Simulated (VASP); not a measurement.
# GaP (P6_3mc) in VASP: further runs

The runs below take GaP through single point, relaxation of cell and atoms, with PBE, vdW-DF-cx, AM05.

Everything below comes from runs of VASP 6.6.1. Logs are shortened: lines on timing, memory, paths and dates and some standing lists are left out, and cuts for length are marked.

### Step 1. The structure

The structure is hexagonal, space group P6_3mc (No. 186). Conventional cell: a = 3.842 Å, b = 3.842 Å, c = 6.333 Å, α = 90.00°, β = 90.00°, γ = 120.00°. Ga (site symmetry 3m) has 4 P at 2.36 to 2.37 Å as nearest neighbours. P (site symmetry 3m) has 4 Ga at 2.36 to 2.37 Å as nearest neighbours.

Measurements of this composition are mostly on another form, of space group No. 216.

### Step 2. Single point, PBE

INCAR

```
SYSTEM = GaP
PREC = Accurate
ENCUT = 520
EDIFF = 1E-7
ISMEAR = 0
SIGMA = 0.012
LREAL = .False.
LASPH = .True.
NELM = 100
ALGO = Fast
ISIF = 2
LWAVE = .False.
LCHARG = .False.
GGA = PE
NBANDS = 26
```

KPOINTS

```
Automatic mesh
0
Gamma
  8 8 4
  0 0 0
```

POSCAR

```
GaP
1.0
    3.8417188846      0.0000000000      0.0000000000
   -1.9208594423      3.3270261483      0.0000000000
    0.0000000000      0.0000000000      6.3329327300
Ga P
2 2
Direct
    0.3333333333      0.6666666667      0.0000544900
    0.6666666667      0.3333333333      0.5000544900
    0.3333333333      0.6666666667      0.3739455100
    0.6666666667      0.3333333333      0.8739455100
```

Potentials or basis: VASP PAW PBE potentials, release 64 (Ga_d, P).

On the command line:

```bash
$ cat potpaw_PBE.64/Ga_d/POTCAR potpaw_PBE.64/P/POTCAR > POTCAR
$ mpirun -np 1 vasp_std > vasp.out
```

OUTCAR:

```text
SYSTEM = GaP
   PREC = Accurate
   ENCUT = 520
   EDIFF = 1E-7
   ISMEAR = 0
   LREAL = .False.
   LASPH = .True.
   NELM = 100
   ISIF = 2
   GGA = PE

 ion  position               nearest neighbor table
   1  0.333  0.667  0.000-   4 2.36   4 2.36   4 2.36   3 2.37
   2  0.667  0.333  0.500-   3 2.36   3 2.36   3 2.36   4 2.37
   3  0.333  0.667  0.374-   2 2.36   2 2.36   2 2.36   1 2.37
   4  0.667  0.333  0.874-   1 2.36   1 2.36   1 2.36   2 2.37

  LATTYP: Found a hexagonal cell.
 ALAT       =     3.8417188846
 C/A-ratio  =     1.6484633364

  Lattice vectors:

 A1 = (   3.8417188846,   0.0000000000,   0.0000000000)
 A2 = (  -1.9208594423,   3.3270261483,   0.0000000000)
 A3 = (   0.0000000000,   0.0000000000,   6.3329327300)

Analysis of symmetry for initial positions (statically):
=====================================================================
 Subroutine PRICEL returns:
 Original cell was already a primitive cell.

 Routine SETGRP: Setting up the symmetry group for a
 hexagonal supercell.

 Subroutine GETGRP returns: Found 12 space group operations
 (whereof  6 operations were pure point group operations)
 out of a pool of 24 trial point group operations.

The static configuration has the point symmetry C_3v.
 The point group associated with its full space group is C_6v.

Analysis of symmetry for dynamics (positions and initial velocities):
=====================================================================
 Subroutine PRICEL returns:
 Original cell was already a primitive cell.

 Routine SETGRP: Setting up the symmetry group for a
 hexagonal supercell.

 Subroutine GETGRP returns: Found 12 space group operations
 (whereof  6 operations were pure point group operations)
 out of a pool of 24 trial point group operations.

The dynamic configuration has the point symmetry C_3v.
 The point group associated with its full space group is C_6v.

 Subroutine INISYM returns: Found 12 space group operations
 (whereof  6 operations are pure point group operations),
 and found     1 'primitive' translations

----------------------------------------------------------------------------------------

                                     Primitive cell

  volume of cell :      80.9444

  direct lattice vectors                    reciprocal lattice vectors
     3.841718885  0.000000000  0.000000000     0.260300150  0.150284361  0.000000000
    -1.920859442  3.327026148  0.000000000     0.000000000  0.300568723  0.000000000
     0.000000000  0.000000000  6.332932730     0.000000000  0.000000000  0.157904725

  length of vectors
     3.841718885  3.841718885  6.332932730     0.300568723  0.300568723  0.157904725

  position of ions in fractional coordinates (direct lattice)
     0.333333333  0.666666667  0.000054490
     0.666666667  0.333333333  0.500054490
     0.333333333  0.666666667  0.373945510
     0.666666667  0.333333333  0.873945510

  ion indices of the primitive-cell ions
   primitive index   ion index
                 1           1
                 2           2
                 3           3
                 4           4

----------------------------------------------------------------------------------------

 KPOINTS: Automatic mesh

Automatic generation of k-mesh.
 Grid dimensions read from file:
 generate k-points for:    8    8    4

 Generating k-lattice:

  Cartesian coordinates                     Fractional coordinates (reciprocal lattice)
     0.032537519  0.018785545  0.000000000     0.125000000 -0.000000000  0.000000000
     0.000000000  0.037571090  0.000000000     0.000000000  0.125000000  0.000000000
     0.000000000  0.000000000  0.039476181     0.000000000  0.000000000  0.250000000

  Length of vectors
     0.037571090  0.037571090  0.039476181

  Shift w.r.t. Gamma in fractional coordinates (k-lattice)
     0.000000000  0.000000000  0.000000000

 Subroutine IBZKPT returns following result:
 ===========================================

 Found     30 irreducible k-points:

 Following reciprocal coordinates:
            Coordinates               Weight
  0.000000  0.000000  0.000000      1.000000
  0.125000  0.000000  0.000000      6.000000
  0.250000  0.000000  0.000000      6.000000
  0.375000  0.000000  0.000000      6.000000
  0.500000  0.000000  0.000000      3.000000
  0.125000  0.125000  0.000000      6.000000
[... 22 lines left out ...]
  0.250000  0.250000  0.500000      6.000000
  0.375000  0.250000  0.500000      6.000000
   k-points           NKPTS =     30   k-points in BZ     NKDIM =     30   number of bands    NBANDS=     26
   number of dos      NEDOS =    301   number of ions     NIONS =      4
   total plane-waves  NPLWV =  43200
   dimension x,y,z NGX =    30 NGY =   30 NGZ =   48
   dimension x,y,z NGXF=    60 NGYF=   60 NGZF=   96
   ions per type =               2   2
   NGX,Y,Z   is equivalent  to a cutoff of  12.98, 12.98, 12.60 a.u.
   NGXF,Y,Z  is equivalent  to a cutoff of  25.96, 25.96, 25.20 a.u.
 SYSTEM =  GaP
   PREC   = accura    normal or accurate (medium, high low for compatibility)
   ISTART =      0    job   : 0-new  1-cont  2-samecut
   ICHARG =      2    charge: 1-file 2-atom 10-const
   ISPIN  =      1    spin polarized calculation?
   LNONCOLLINEAR =      F non collinear calculations
   LSORBIT =      F    spin-orbit coupling
   LASPH  =      T    aspherical Exc in radial PAW
   ENCUT  =  520.0 eV  38.22 Ry    6.18 a.u.   7.14  7.14 11.78*2*pi/ulx,y,z
   NELM   =    100;   NELMIN=  2; NELMDL= -5     # of ELM steps
   EDIFF  = 0.1E-06   stopping-criterion for ELM
   LREAL  =      F    real-space projection
   EDIFFG = 0.1E-05   stopping-criterion for IOM
   NSW    =      0    number of steps for IOM
   IBRION =     -1    ionic relax: 0-MD 1-quasi-New 2-CG
   NFREE  =      0    steps in history (QN), initial steepest desc. (CG)
   ISIF   =      2    stress and relaxation
   ISYM   =      2    0-nonsym 1-usesym 2-fastsym
   POTIM  = 0.5000    time-step for ionic-motion
   TEBEG  =    0.0;   TEEND  =   0.0 temperature during run
   PSTRESS=    0.0 pullay stress
   NELECT =      36.0000    total number of electrons
   NUPDOWN=      -1.0000    fix difference up-down
   EMIN   =  10.00;   EMAX   =-10.00  energy-range for DOS
   EFERMI =   0.00;   METHOD = LEGACY
   ISMEAR =     0;   SIGMA  =   0.01  broadening in eV -4-tet -1-fermi 0-gaus
   EFERMI_NEDOS =   21; number of points for ismear=-14 and -15
   IALGO  =     68    algorithm
   IMIX   =      4    mixing-type and parameters
     AMIX     =   0.40;   BMIX     =  1.00
     AMIX_MAG =   1.60;   BMIX_MAG =  1.00
  volume/ion in A,a.u.               =      20.24       136.56
  Fermi-wavevector in a.u.,A,eV,Ry     =   1.249626  2.361451 21.246389  1.561566
  Thomas-Fermi vector in A             =   2.383658
   LORBIT       =      0    0 simple, 1 ext, 2 COOP (PROOUT), +10 PAW based schemes
   GGA     = PE    functional components
   LHFCALC =     F    Hartree Fock is set to
   AEXX    =    0.0000 exact exchange contribution
   IVDW    =     0    specifies the selected vdW correction
   LEPSILON=     F    determine dielectric tensor
   LRPA    =     F    only Hartree local field effects (RPA)
 non-spin polarized calculation
 RMM-DIIS sequential band-by-band and
 Gauss-broadening in eV      SIGMA  =   0.01
  energy-cutoff  :      520.00
  volume of cell :       80.94
 maximum number of plane-waves:      2200
 NGX is ok and might be reduce to    30
   NGX = 15   NGY = 15   NGZ = 23

 number of electron      35.9999989 magnetization

 Free energy of the ion-electron system (eV)
  ---------------------------------------------------
  ext. energy  EPLUGINS =         0.00000000
  ---------------------------------------------------
  free energy    TOTEN  =       -18.19751788 eV

  energy without entropy =      -18.19751788  energy(sigma->0) =      -18.19751788

 E-fermi :   4.8517     XC(G=0):  -9.8291

 val. band max:        4.7537697921   @ k =   0.0000   0.0000   0.0000
 cond. band min:       6.1199113449   @ k =   0.0000   0.0000   0.0000
 fundamental gap:      1.3661415528
 Fermi energy:         4.8517128020

 k-point     1 :       0.0000    0.0000    0.0000
  band No.  band energies     occupation
      1      -9.9831      2.00000
      2      -9.9009      2.00000
      3      -9.8962      2.00000
      4      -9.8962      2.00000
      5      -9.8818      2.00000
      6      -9.8818      2.00000
[... 18 lines left out ...]
     25      10.2732      0.00000
     26      12.6867      0.00000

 k-point     2 :       0.1250    0.0000    0.0000
  band No.  band energies     occupation
      1      -9.9876      2.00000
      2      -9.9114      2.00000
      3      -9.8958      2.00000
      4      -9.8914      2.00000
      5      -9.8761      2.00000
      6      -9.8757      2.00000
[... 18 lines left out ...]
     25      10.8863      0.00000
     26      11.6378      0.00000

 k-point     3 :       0.2500    0.0000    0.0000
  band No.  band energies     occupation
      1      -9.9992      2.00000
      2      -9.9438      2.00000
      3      -9.8862      2.00000
      4      -9.8818      2.00000
      5      -9.8616      2.00000
      6      -9.8614      2.00000
[... 18 lines left out ...]
     25      11.9878      0.00000
     26      12.4148      0.00000

 k-point     4 :       0.3750    0.0000    0.0000
  band No.  band energies     occupation
      1     -10.0108      2.00000
      2      -9.9737      2.00000
      3      -9.8778      2.00000
      4      -9.8753      2.00000
      5      -9.8487      2.00000
      6      -9.8465      2.00000
[... 18 lines left out ...]
     25      12.5851      0.00000
     26      13.8727      0.00000
[... 670 lines left out ...]
      1      -9.9952      2.00000
      2      -9.9952      2.00000
      3      -9.8646      2.00000
      4      -9.8646      2.00000
      5      -9.8587      2.00000
      6      -9.8587      2.00000
[... 18 lines left out ...]
     25      13.1189      0.00000
     26      13.1252      0.00000

 k-point    29 :       0.2500    0.2500    0.5000
  band No.  band energies     occupation
      1      -9.9915      2.00000
      2      -9.9915      2.00000
      3      -9.8650      2.00000
      4      -9.8650      2.00000
      5      -9.8589      2.00000
      6      -9.8589      2.00000
[... 18 lines left out ...]
     25      11.3052      0.00000
     26      11.3052      0.00000

 k-point    30 :       0.3750    0.2500    0.5000
  band No.  band energies     occupation
      1      -9.9946      2.00000
      2      -9.9946      2.00000
      3      -9.8618      2.00000
      4      -9.8618      2.00000
      5      -9.8584      2.00000
      6      -9.8584      2.00000
[... 18 lines left out ...]
     25      12.7928      0.00000
     26      12.8236      0.00000

------------------------ aborting loop because EDIFF is reached ----------------------------------------

  FORCE on cell =-STRESS in cart. coord.  units (eV):
  Direction    XX          YY          ZZ          XY          YZ          ZX
  --------------------------------------------------------------------------------------
  -------------------------------------------------------------------------------------
  Total        1.2369556      1.2369556      1.2207947      0.0000000     -0.0000000     -0.0000000
  in kB       24.4837555     24.4837555     24.1638731      0.0000000     -0.0000000     -0.0000000
  external PRESSURE =      24.3771280 kB  Pullay stress =       0.0000000 kB

 VOLUME and BASIS-vectors are now :
 -----------------------------------------------------------------------------
  energy-cutoff  :      520.00
  volume of cell :       80.94
      direct lattice vectors                 reciprocal lattice vectors
     3.841718885  0.000000000  0.000000000     0.260300150  0.150284361  0.000000000
    -1.920859442  3.327026148  0.000000000     0.000000000  0.300568723  0.000000000
     0.000000000  0.000000000  6.332932730     0.000000000  0.000000000  0.157904725

 POSITION                                       TOTAL-FORCE (eV/Angst)
 -----------------------------------------------------------------------------------
     -0.00000      2.21802      0.00035        -0.000000      0.000000      0.002293
      1.92086      1.10901      3.16681         0.000000     -0.000000      0.002293
     -0.00000      2.21802      2.36817         0.000000     -0.000000     -0.002293
      1.92086      1.10901      5.53464        -0.000000     -0.000000     -0.002293
 -----------------------------------------------------------------------------------
    total drift:                               -0.000000     -0.000000     -0.000357

  FREE ENERGIE OF THE ION-ELECTRON SYSTEM (eV)
  ---------------------------------------------------
  free  energy   TOTEN  =       -18.1975178849 eV

  energy  without entropy=      -18.1975178849  energy(sigma->0) =      -18.19751788
```

Run time: 44 s. Hardware: 1 thread of AMD EPYC 9R45 (Zen 5), shared host; peak memory 0.19 GiB.

Results:

```
Free energy            : -18.1975 eV
Pressure               : 2.4 GPa
Band gap on the k mesh : 1.37 eV, direct
```

Forces in eV/Å, atoms in the order of the input:
```
Ga   0.000  0.000  0.002
Ga   0.000  0.000  0.002
P    0.000  0.000 -0.002
P    0.000  0.000 -0.002
```

### Step 3. Single point, PBE

INCAR

```
SYSTEM = GaP
  ALGO = Normal
  EDIFF = 1E-6
  ENCUT = 520
  GGA = PE
  ISIF = 2
  ISMEAR = 0
  LASPH = .True.
  LCHARG = .False.
  LREAL = .False.
  LWAVE = .False.
  NBANDS = 26
  NELM = 100
  PREC = Accurate
  SIGMA = 0.013000000000000001
```

KPOINTS

```
k-points
0
Gamma
  8 8 4
  0 0 0
```

POSCAR is that of step 2.

Potentials or basis: VASP PAW PBE potentials, release 64 (Ga_d, P).

On the command line:

```bash
$ cat potpaw_PBE.64/Ga_d/POTCAR potpaw_PBE.64/P/POTCAR > POTCAR
$ mpirun -np 1 vasp_std > vasp.out
```

OUTCAR:

```text
SYSTEM = GaP
   EDIFF = 1E-6
   ENCUT = 520
   GGA = PE
   ISIF = 2
   ISMEAR = 0
   LASPH = .True.
   LREAL = .False.
   NELM = 100
   PREC = Accurate

 ion  position               nearest neighbor table
   1  0.333  0.667  0.000-   4 2.36   4 2.36   4 2.36   3 2.37
   2  0.667  0.333  0.500-   3 2.36   3 2.36   3 2.36   4 2.37
   3  0.333  0.667  0.374-   2 2.36   2 2.36   2 2.36   1 2.37
   4  0.667  0.333  0.874-   1 2.36   1 2.36   1 2.36   2 2.37

  LATTYP: Found a hexagonal cell.
[... 1074 lines left out ...]

  FORCE on cell =-STRESS in cart. coord.  units (eV):
  Direction    XX          YY          ZZ          XY          YZ          ZX
  --------------------------------------------------------------------------------------
  -------------------------------------------------------------------------------------
  Total        1.2329761      1.2329761      1.2181152      0.0000000      0.0000000      0.0000000
  in kB       24.4049867     24.4049867     24.1108364      0.0000000      0.0000000      0.0000000
  external PRESSURE =      24.3069366 kB  Pullay stress =       0.0000000 kB

 VOLUME and BASIS-vectors are now :
 -----------------------------------------------------------------------------
  energy-cutoff  :      520.00
  volume of cell :       80.94
      direct lattice vectors                 reciprocal lattice vectors
     3.841718885  0.000000000  0.000000000     0.260300150  0.150284361  0.000000000
    -1.920859442  3.327026148  0.000000000     0.000000000  0.300568723  0.000000000
     0.000000000  0.000000000  6.332932730     0.000000000  0.000000000  0.157904725

 POSITION                                       TOTAL-FORCE (eV/Angst)
 -----------------------------------------------------------------------------------
     -0.00000      2.21802      0.00035         0.000000     -0.000000      0.002268
      1.92086      1.10901      3.16681         0.000000      0.000000      0.002268
     -0.00000      2.21802      2.36817        -0.000000      0.000000     -0.002268
      1.92086      1.10901      5.53464        -0.000000     -0.000000     -0.002268
 -----------------------------------------------------------------------------------
    total drift:                               -0.000000     -0.000000     -0.000606

  FREE ENERGIE OF THE ION-ELECTRON SYSTEM (eV)
  ---------------------------------------------------
  free  energy   TOTEN  =       -18.1975174468 eV

  energy  without entropy=      -18.1975174468  energy(sigma->0) =      -18.19751745
```

OSZICAR:

```text
N       E                     dE             d eps       ncg     rms          rms(c)
DAV:   1     0.245758044531E+03    0.24576E+03   -0.17161E+04  1580   0.206E+03
DAV:   2     0.104954413125E+02   -0.23526E+03   -0.22661E+03  1664   0.445E+02
DAV:   3    -0.178050602043E+02   -0.28301E+02   -0.27982E+02  2000   0.125E+02
DAV:   4    -0.187181642964E+02   -0.91310E+00   -0.91021E+00  1800   0.227E+01
DAV:   5    -0.187436844262E+02   -0.25520E-01   -0.25495E-01  2146   0.351E+00    0.604E+00
DAV:   6    -0.182467667603E+02    0.49692E+00   -0.87564E-01  2194   0.130E+01    0.369E+00
DAV:   7    -0.181965863683E+02    0.50180E-01   -0.39761E-01  1820   0.320E+00    0.154E+00
DAV:   8    -0.181980335252E+02   -0.14472E-02   -0.72258E-02  1944   0.341E+00    0.181E-01
DAV:   9    -0.181971374644E+02    0.89606E-03   -0.11070E-02  1970   0.188E+00    0.640E-02
DAV:  10    -0.181973657113E+02   -0.22825E-03   -0.13486E-03  1908   0.317E-01    0.383E-02
DAV:  11    -0.181975165541E+02   -0.15084E-03   -0.26985E-04  1854   0.893E-02    0.317E-02
DAV:  12    -0.181975184405E+02   -0.18865E-05   -0.13126E-05  2180   0.503E-02    0.197E-02
DAV:  13    -0.181975174468E+02    0.99375E-06   -0.46147E-06  1664   0.233E-02
   1 F= -.18197517E+02 E0= -.18197517E+02  d E =-.168825E-12
```

stdout:

```text
POSCAR found type information on POSCAR GaP
 POSCAR found :  2 types and       4 ions
 scaLAPACK will be used
 LDA part: xc-table for (Slater+PW92), standard interpolation
 POSCAR, INCAR and KPOINTS ok, starting setup
 FFT: planning ... GRIDC
 FFT: planning ... GRID_SOFT
 FFT: planning ... GRID
 WAVECAR not read
 entering main loop
```

Wall time 29 s (1 thread of AMD EPYC 9R45 (Zen 5), shared host); peak memory 0.18 GiB.

Results:

```
Free energy            : -18.1975 eV
Pressure               : 2.4 GPa
Band gap on the k mesh : 1.37 eV, direct
```

Forces on the atoms (eV/Å):
```
Ga   0.000  0.000  0.002
Ga   0.000  0.000  0.002
P    0.000  0.000 -0.002
P    0.000  0.000 -0.002
```

A k mesh can miss the band edges. A hybrid or GW would open this gap; PBE tends to underestimate it.

### Step 4. Relaxation of cell and atoms, vdW-DF-cx

INCAR

```
PREC = Accurate ; ENCUT = 600
EDIFF = 1E-7 ; ISMEAR = -1
SIGMA = 0.05 ; LREAL = False
LASPH = True ; NELM = 80
ALGO = Normal ; ISIF = 3
LWAVE = False ; LCHARG = False
GGA = CX ; LUSE_VDW = True
AGGAC = 0.0 ; IBRION = 2
NSW = 40 ; EDIFFG = -0.005
```

KPOINTS

```
Automatic mesh
0
Gamma
  8 8 4
```

POSCAR is that of step 3.

On the command line:

```bash
$ cat potpaw_PBE.64/Ga_d/POTCAR potpaw_PBE.64/P/POTCAR > POTCAR
$ mpirun -np 1 vasp_std > vasp.out
```

It took 3.2 min on 1 thread of AMD EPYC 9R45 (Zen 5), shared host; peak memory 0.52 GiB.

Results (log left out):

```yaml
Free_energy: -9.2825 eV
Relaxed_volume: 20.22 Å³/atom
Relaxed_cell: a = 3.840 Å, b = 3.840 Å, c = 6.334 Å, α = 90.00°, β = 90.00°, γ = 120.00°
Space_group_after_relaxing_to_0.05_Å: P6_3mc (No. 186)
Energy_gained_by_relaxing: 0.0 meV/atom
Ionic_steps: 4
Pressure_after_relaxing: 0.0 GPa
Band_gap_on_the_k_mesh: 1.33 eV, direct
```

Final structure:
```yaml
crystal:
  lattice:
    - [3.83967, 0.00000, 0.00000]
    - [-1.91984, 3.32526, 0.00000]
    - [0.00000, 0.00000, 6.33447]
  atoms:
    - { symbol: Ga, position: [0.33333, 0.66667, 0.00016] }
    - { symbol: Ga, position: [0.66667, 0.33333, 0.50016] }
    - { symbol: P, position: [0.33333, 0.66667, 0.37384] }
    - { symbol: P, position: [0.66667, 0.33333, 0.87384] }
```

Levels at points of the mesh, in eV from the valence-band top:
| k point | band 16 | band 17 | band 18 | band 19 | band 20 | band 21 |
| --- | --- | --- | --- | --- | --- | --- |
| (0.00, 0.00, 0.00) | -0.19 | 0.00 | 0.00 | 1.33 | 1.80 | 3.60 |
| (0.50, 0.00, 0.00) | -2.77 | -2.51 | -1.22 | 1.46 | 2.83 | 3.73 |
| (0.00, 0.00, 0.50) | -0.71 | -0.71 | -0.71 | 2.11 | 2.11 | 4.37 |
| (0.50, 0.00, 0.50) | -2.21 | -2.12 | -2.12 | 1.62 | 1.62 | 2.99 |

Caveat: the PAW data sets were made with another functional, which shifts forces and pressure a little. A k mesh can miss the band edges.

(Continued in part 2 of 2.)
